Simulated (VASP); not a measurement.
# C8SO15 (a cell with a defect) in VASP: single point with PBEsol

Aim: the single point of C8SO15 (a cell with a defect) with PBEsol.

Everything below comes from runs of VASP 6.6.1. Logs are shortened: lines on timing, memory, paths and dates and some standing lists are left out, and cuts for length are marked.

## 1. The cell of the first run

The cell holds a defect, 24 atoms: a = 6.638 Å, b = 6.638 Å, c = 11.141 Å, α = 90.00°, β = 90.00°, γ = 112.71°.

## 2. Single point, PBEsol

File INCAR:

```
SYSTEM = C8SO15
PREC = Accurate
ENCUT = 520
EDIFF = 1E-7
ISMEAR = 0
SIGMA = 0.01
LREAL = Auto
LASPH = .TRUE.
NELM = 100
ALGO = Normal
ISIF = 2
LWAVE = .FALSE.
LCHARG = .FALSE.
GGA = PS
NBANDS = 82
```

File KPOINTS:

```
Automatic mesh
0
Gamma
  2 2 2
  0.5 0.5 0.5
```

File POSCAR:

```
C8SO15
1.0
    0.0000000000      3.6775439172      5.5257140880
    0.0000000000      3.6775439172     -5.5257140880
  -11.1414922632      0.0000000000      0.0000000000
C S O
8 1 15
Direct
    0.0702774975      0.9330327601      0.3665845941
    0.5711982871      0.4797954180      0.3519283946
    0.7687387091      0.1882179269      0.6501163759
    0.2914166557      0.6563314063      0.6390312824
    0.5708979865      0.9819538908      0.1173977045
    0.0757821195      0.4687960268      0.1206515422
    0.2682541909      0.1882057943      0.8721195374
    0.7868592804      0.6819976921      0.8722656292
    0.1519433593      0.0641259664      0.4853440590
    0.5862174670      0.5895722612      0.4360339451
    0.6780100041      0.1913135854      0.5609545795
    0.1566188321      0.5520649704      0.5719238602
    0.6303237758      0.1055173186      0.0379044284
    0.1007430846      0.5733298302      0.0334339133
    0.1675165238      0.1268291550      0.9599444789
    0.6655526540      0.6533581286      0.9523133367
    0.5569641351      0.3707268197      0.2676424641
    0.0099389159      0.8351742318      0.2778096117
    0.4259829090      0.7601854735      0.7065495105
    0.8593787818      0.1850156511      0.7395585071
    0.5113205228      0.8584032005      0.1968495144
    0.0515297733      0.3643654823      0.2077007877
    0.3691426791      0.2497495537      0.7841252349
    0.9073878557      0.7099414564      0.7918167083
```

Potentials or basis: VASP PAW PBE potentials, release 64 (C, S, O).

Run with:

```
$ cat potpaw_PBE.64/C/POTCAR potpaw_PBE.64/S/POTCAR potpaw_PBE.64/O/POTCAR > POTCAR
$ mpirun -np 1 vasp_std > vasp.out
```

OUTCAR:

```text
SYSTEM = C8SO15
   PREC = Accurate
   ENCUT = 520
   EDIFF = 1E-7
   ISMEAR = 0
   LREAL = Auto
   LASPH = .TRUE.
   NELM = 100
   ISIF = 2
   GGA = PS

 ion  position               nearest neighbor table
   1  0.070  0.933  0.367-  18 1.17   9 1.56
   2  0.571  0.480  0.352-  17 1.17  10 1.17
   3  0.769  0.188  0.650-  11 1.17  20 1.17
   4  0.291  0.656  0.639-  12 1.17  19 1.17
   5  0.571  0.982  0.117-  21 1.17  13 1.17
   6  0.076  0.469  0.121-  22 1.17  14 1.17
   7  0.268  0.188  0.872-  15 1.17  23 1.17
   8  0.787  0.682  0.872-  16 1.17  24 1.17
   9  0.152  0.064  0.485-   1 1.56
  10  0.586  0.590  0.436-   2 1.17
  11  0.678  0.191  0.561-   3 1.17
  12  0.157  0.552  0.572-   4 1.17
  13  0.630  0.106  0.038-   5 1.17
  14  0.101  0.573  0.033-   6 1.17
[... 8 lines left out ...]
  23  0.369  0.250  0.784-   7 1.17
  24  0.907  0.710  0.792-   8 1.17

  LATTYP: Found a base centered orthorhombic cell.
 ALAT       =     7.3550878344
 B/A-ratio  =     1.5025555676
 C/A-ratio  =     1.5148007086

  Lattice vectors:

 A1 = (   0.0000000000,   3.6775439172,   5.5257140880)
 A2 = (   0.0000000000,   3.6775439172,  -5.5257140880)
 A3 = ( -11.1414922632,   0.0000000000,   0.0000000000)

Analysis of symmetry for initial positions (statically):
=====================================================================
 Subroutine PRICEL returns:
 Original cell was already a primitive cell.

 Routine SETGRP: Setting up the symmetry group for a
 base centered orthorhombic supercell.

 Subroutine GETGRP returns: Found  1 space group operations
 (whereof  1 operations were pure point group operations)
 out of a pool of  8 trial point group operations.

The static configuration has the point symmetry C_1 .

Analysis of symmetry for dynamics (positions and initial velocities):
=====================================================================
 Subroutine PRICEL returns:
 Original cell was already a primitive cell.

 Routine SETGRP: Setting up the symmetry group for a
 base centered orthorhombic supercell.

 Subroutine GETGRP returns: Found  1 space group operations
 (whereof  1 operations were pure point group operations)
 out of a pool of  8 trial point group operations.

The dynamic configuration has the point symmetry C_1 .

 Subroutine INISYM returns: Found  1 space group operations
 (whereof  1 operations are pure point group operations),
 and found     1 'primitive' translations

----------------------------------------------------------------------------------------

[... 123 lines left out ...]
   POTIM  = 0.5000    time-step for ionic-motion
   TEBEG  =    0.0;   TEEND  =   0.0 temperature during run
   PSTRESS=    0.0 pullay stress
   NELECT =     128.0000    total number of electrons
   NUPDOWN=      -1.0000    fix difference up-down
   EMIN   =  10.00;   EMAX   =-10.00  energy-range for DOS
   EFERMI =   0.00;   METHOD = LEGACY
   ISMEAR =     0;   SIGMA  =   0.01  broadening in eV -4-tet -1-fermi 0-gaus
   EFERMI_NEDOS =   21; number of points for ismear=-14 and -15
   IALGO  =     38    algorithm
   IMIX   =      4    mixing-type and parameters
     AMIX     =   0.40;   BMIX     =  1.00
     AMIX_MAG =   1.60;   BMIX_MAG =  1.00
  volume/ion in A,a.u.               =      18.87       127.32
  Fermi-wavevector in a.u.,A,eV,Ry     =   1.074414  2.030348 15.706092  1.154365
  Thomas-Fermi vector in A             =   2.210241
   LORBIT       =      0    0 simple, 1 ext, 2 COOP (PROOUT), +10 PAW based schemes
   GGA     = PS    functional components
   LHFCALC =     F    Hartree Fock is set to
   AEXX    =    0.0000 exact exchange contribution
   IVDW    =     0    specifies the selected vdW correction
   LEPSILON=     F    determine dielectric tensor
   LRPA    =     F    only Hartree local field effects (RPA)
 non-spin polarized calculation
 Gauss-broadening in eV      SIGMA  =   0.01
  energy-cutoff  :      520.00
  volume of cell :      452.81
 maximum number of plane-waves:     12196
 NGX is ok and might be reduce to    50
   NGX = 25   NGY = 25   NGZ = 41

 number of electron     127.9999984 magnetization

 Free energy of the ion-electron system (eV)
  ---------------------------------------------------
  ext. energy  EPLUGINS =         0.00000000
  ---------------------------------------------------
  free energy    TOTEN  =      -187.21299674 eV

  energy without entropy =     -187.21299674  energy(sigma->0) =     -187.21299674

 E-fermi :  -3.1404     XC(G=0):  -6.9369

 val. band max:       -3.2012314431   @ k =   0.2500   0.2500   0.2500
 cond. band min:       2.1436296017   @ k =  -0.2500   0.2500   0.2500
 fundamental gap:      5.3448610448
 Fermi energy:        -3.1403789572

 k-point     1 :       0.2500    0.2500    0.2500
  band No.  band energies     occupation
      1     -25.0855      2.00000
      2     -25.0206      2.00000
      3     -24.9525      2.00000
      4     -24.8989      2.00000
      5     -24.8584      2.00000
      6     -24.8513      2.00000
[... 305 lines left out ...]
     75       3.8098      0.00000
     76       3.8711      0.00000
 [bands above 76 left out]

------------------------ aborting loop because EDIFF is reached ----------------------------------------

  FORCE on cell =-STRESS in cart. coord.  units (eV):
  Direction    XX          YY          ZZ          XY          YZ          ZX
  --------------------------------------------------------------------------------------
  -------------------------------------------------------------------------------------
  Total        6.8704339      3.1193315      1.1264947      0.7068278      0.0039568     -0.1509252
  in kB       24.3094489     11.0370366      3.9858422      2.5009473      0.0140004     -0.5340142
  external PRESSURE =      13.1107759 kB  Pullay stress =       0.0000000 kB

 VOLUME and BASIS-vectors are now :
 -----------------------------------------------------------------------------
  energy-cutoff  :      520.00
  volume of cell :      452.81
      direct lattice vectors                 reciprocal lattice vectors
     0.000000000  3.677543917  5.525714088     0.000000000  0.135960307  0.090486043
     0.000000000  3.677543917 -5.525714088     0.000000000  0.135960307 -0.090486043
   -11.141492263  0.000000000  0.000000000    -0.089754584  0.000000000  0.000000000

 POSITION                                       TOTAL-FORCE (eV/Angst)
 -----------------------------------------------------------------------------------
     -4.08430      3.68972     -4.76734        -0.859543      0.513713     -0.181164
     -3.92101      3.86508      0.50507         0.000371     -0.002556      0.003004
     -7.24327      3.51925      3.20779         0.005675      0.000304      0.001862
     -7.11976      3.48539     -2.01641         0.006628      0.009142      0.005546
     -1.30799      5.71068     -2.27138         0.008516      0.005815     -0.001757
     -1.34424      2.00271     -2.17168         0.007260      0.004907     -0.006847
[... 16 lines left out ...]
     -8.73633      2.27600      0.65973         0.577849      0.358473      0.127706
     -8.82202      5.94780      1.09103         0.537266      0.330364      0.311251
 -----------------------------------------------------------------------------------
    total drift:                                0.016515     -0.004276      0.000245

  FREE ENERGIE OF THE ION-ELECTRON SYSTEM (eV)
  ---------------------------------------------------
  free  energy   TOTEN  =      -187.2129967394 eV

  energy  without entropy=     -187.2129967394  energy(sigma->0) =     -187.21299674
```

OSZICAR:

```text
N       E                     dE             d eps       ncg     rms          rms(c)
DAV:   1     0.946755871610E+03    0.94676E+03   -0.63565E+04   664   0.137E+03
DAV:   2    -0.108761445081E+03   -0.10555E+04   -0.10308E+04   838   0.334E+02
DAV:   3    -0.197473005697E+03   -0.88712E+02   -0.88162E+02   760   0.104E+02
DAV:   4    -0.199131184547E+03   -0.16582E+01   -0.16491E+01   840   0.147E+01
DAV:   5    -0.199175442639E+03   -0.44258E-01   -0.44043E-01   840   0.219E+00    0.295E+01
DAV:   6    -0.188291416980E+03    0.10884E+02   -0.37864E+01   744   0.228E+01    0.140E+01
DAV:   7    -0.187424500396E+03    0.86692E+00   -0.22312E+00   792   0.622E+00    0.817E+00
DAV:   8    -0.187244277699E+03    0.18022E+00   -0.15125E+00   800   0.429E+00    0.139E+00
DAV:   9    -0.187210414170E+03    0.33864E-01   -0.11828E-01   792   0.137E+00    0.626E-01
DAV:  10    -0.187212373131E+03   -0.19590E-02   -0.39392E-02   800   0.659E-01    0.224E-01
DAV:  11    -0.187212540456E+03   -0.16733E-03   -0.20548E-03   800   0.189E-01    0.836E-02
DAV:  12    -0.187212935256E+03   -0.39480E-03   -0.38673E-04   808   0.867E-02    0.290E-02
DAV:  13    -0.187213000133E+03   -0.64877E-04   -0.72796E-05   800   0.436E-02    0.116E-02
DAV:  14    -0.187213001169E+03   -0.10361E-05   -0.19502E-05   896   0.252E-02    0.613E-03
DAV:  15    -0.187212998813E+03    0.23559E-05   -0.35613E-06   896   0.138E-02    0.295E-03
DAV:  16    -0.187212996886E+03    0.19269E-05   -0.18580E-06   832   0.130E-02    0.282E-03
DAV:  17    -0.187212996809E+03    0.77203E-07   -0.18754E-06   768   0.635E-03    0.189E-03
DAV:  18    -0.187212996739E+03    0.69569E-07   -0.20955E-07   576   0.321E-03
   1 F= -.18721300E+03 E0= -.18721300E+03  d E =-.220540E-18
```

Wall time 4.4 min (1 thread of AMD EPYC 7R13 (Zen 3), shared host); peak memory 0.46 GiB.

What came out:

* Free energy: -187.2130 eV
* Pressure: 1.3 GPa
* Largest force: 1.018 eV/Å
* Band gap on the k mesh: 5.34 eV

Forces on the atoms (eV/Å):
```
C   -0.860  0.514 -0.181
C    0.000 -0.003  0.003
C    0.006  0.000  0.002
C    0.007  0.009  0.006
C    0.009  0.006 -0.002
C    0.007  0.005 -0.007
C    0.007 -0.001  0.002
C   -0.010  0.001 -0.001
S    0.221 -0.129  0.050
O   -0.563  0.274 -0.316
O    0.596 -0.194 -0.317
O    0.452 -0.542 -0.102
O    0.530  0.406 -0.212
O    0.579  0.283 -0.262
O   -0.595 -0.361 -0.133
O   -0.539 -0.330 -0.313
O    0.566 -0.274  0.316
O    0.640 -0.383  0.137
O   -0.452  0.534  0.105
O   -0.596  0.196  0.306
O   -0.533 -0.411  0.214
O   -0.587 -0.289  0.266
O    0.578  0.358  0.128
O    0.537  0.330  0.311
```

Stress tensor (GPa, compression positive):
```
 2.43  0.25 -0.05
 0.25  1.10  0.00
-0.05  0.00  0.40
```

Caveat: the PAW data sets were made with another functional, which shifts forces and pressure a little.
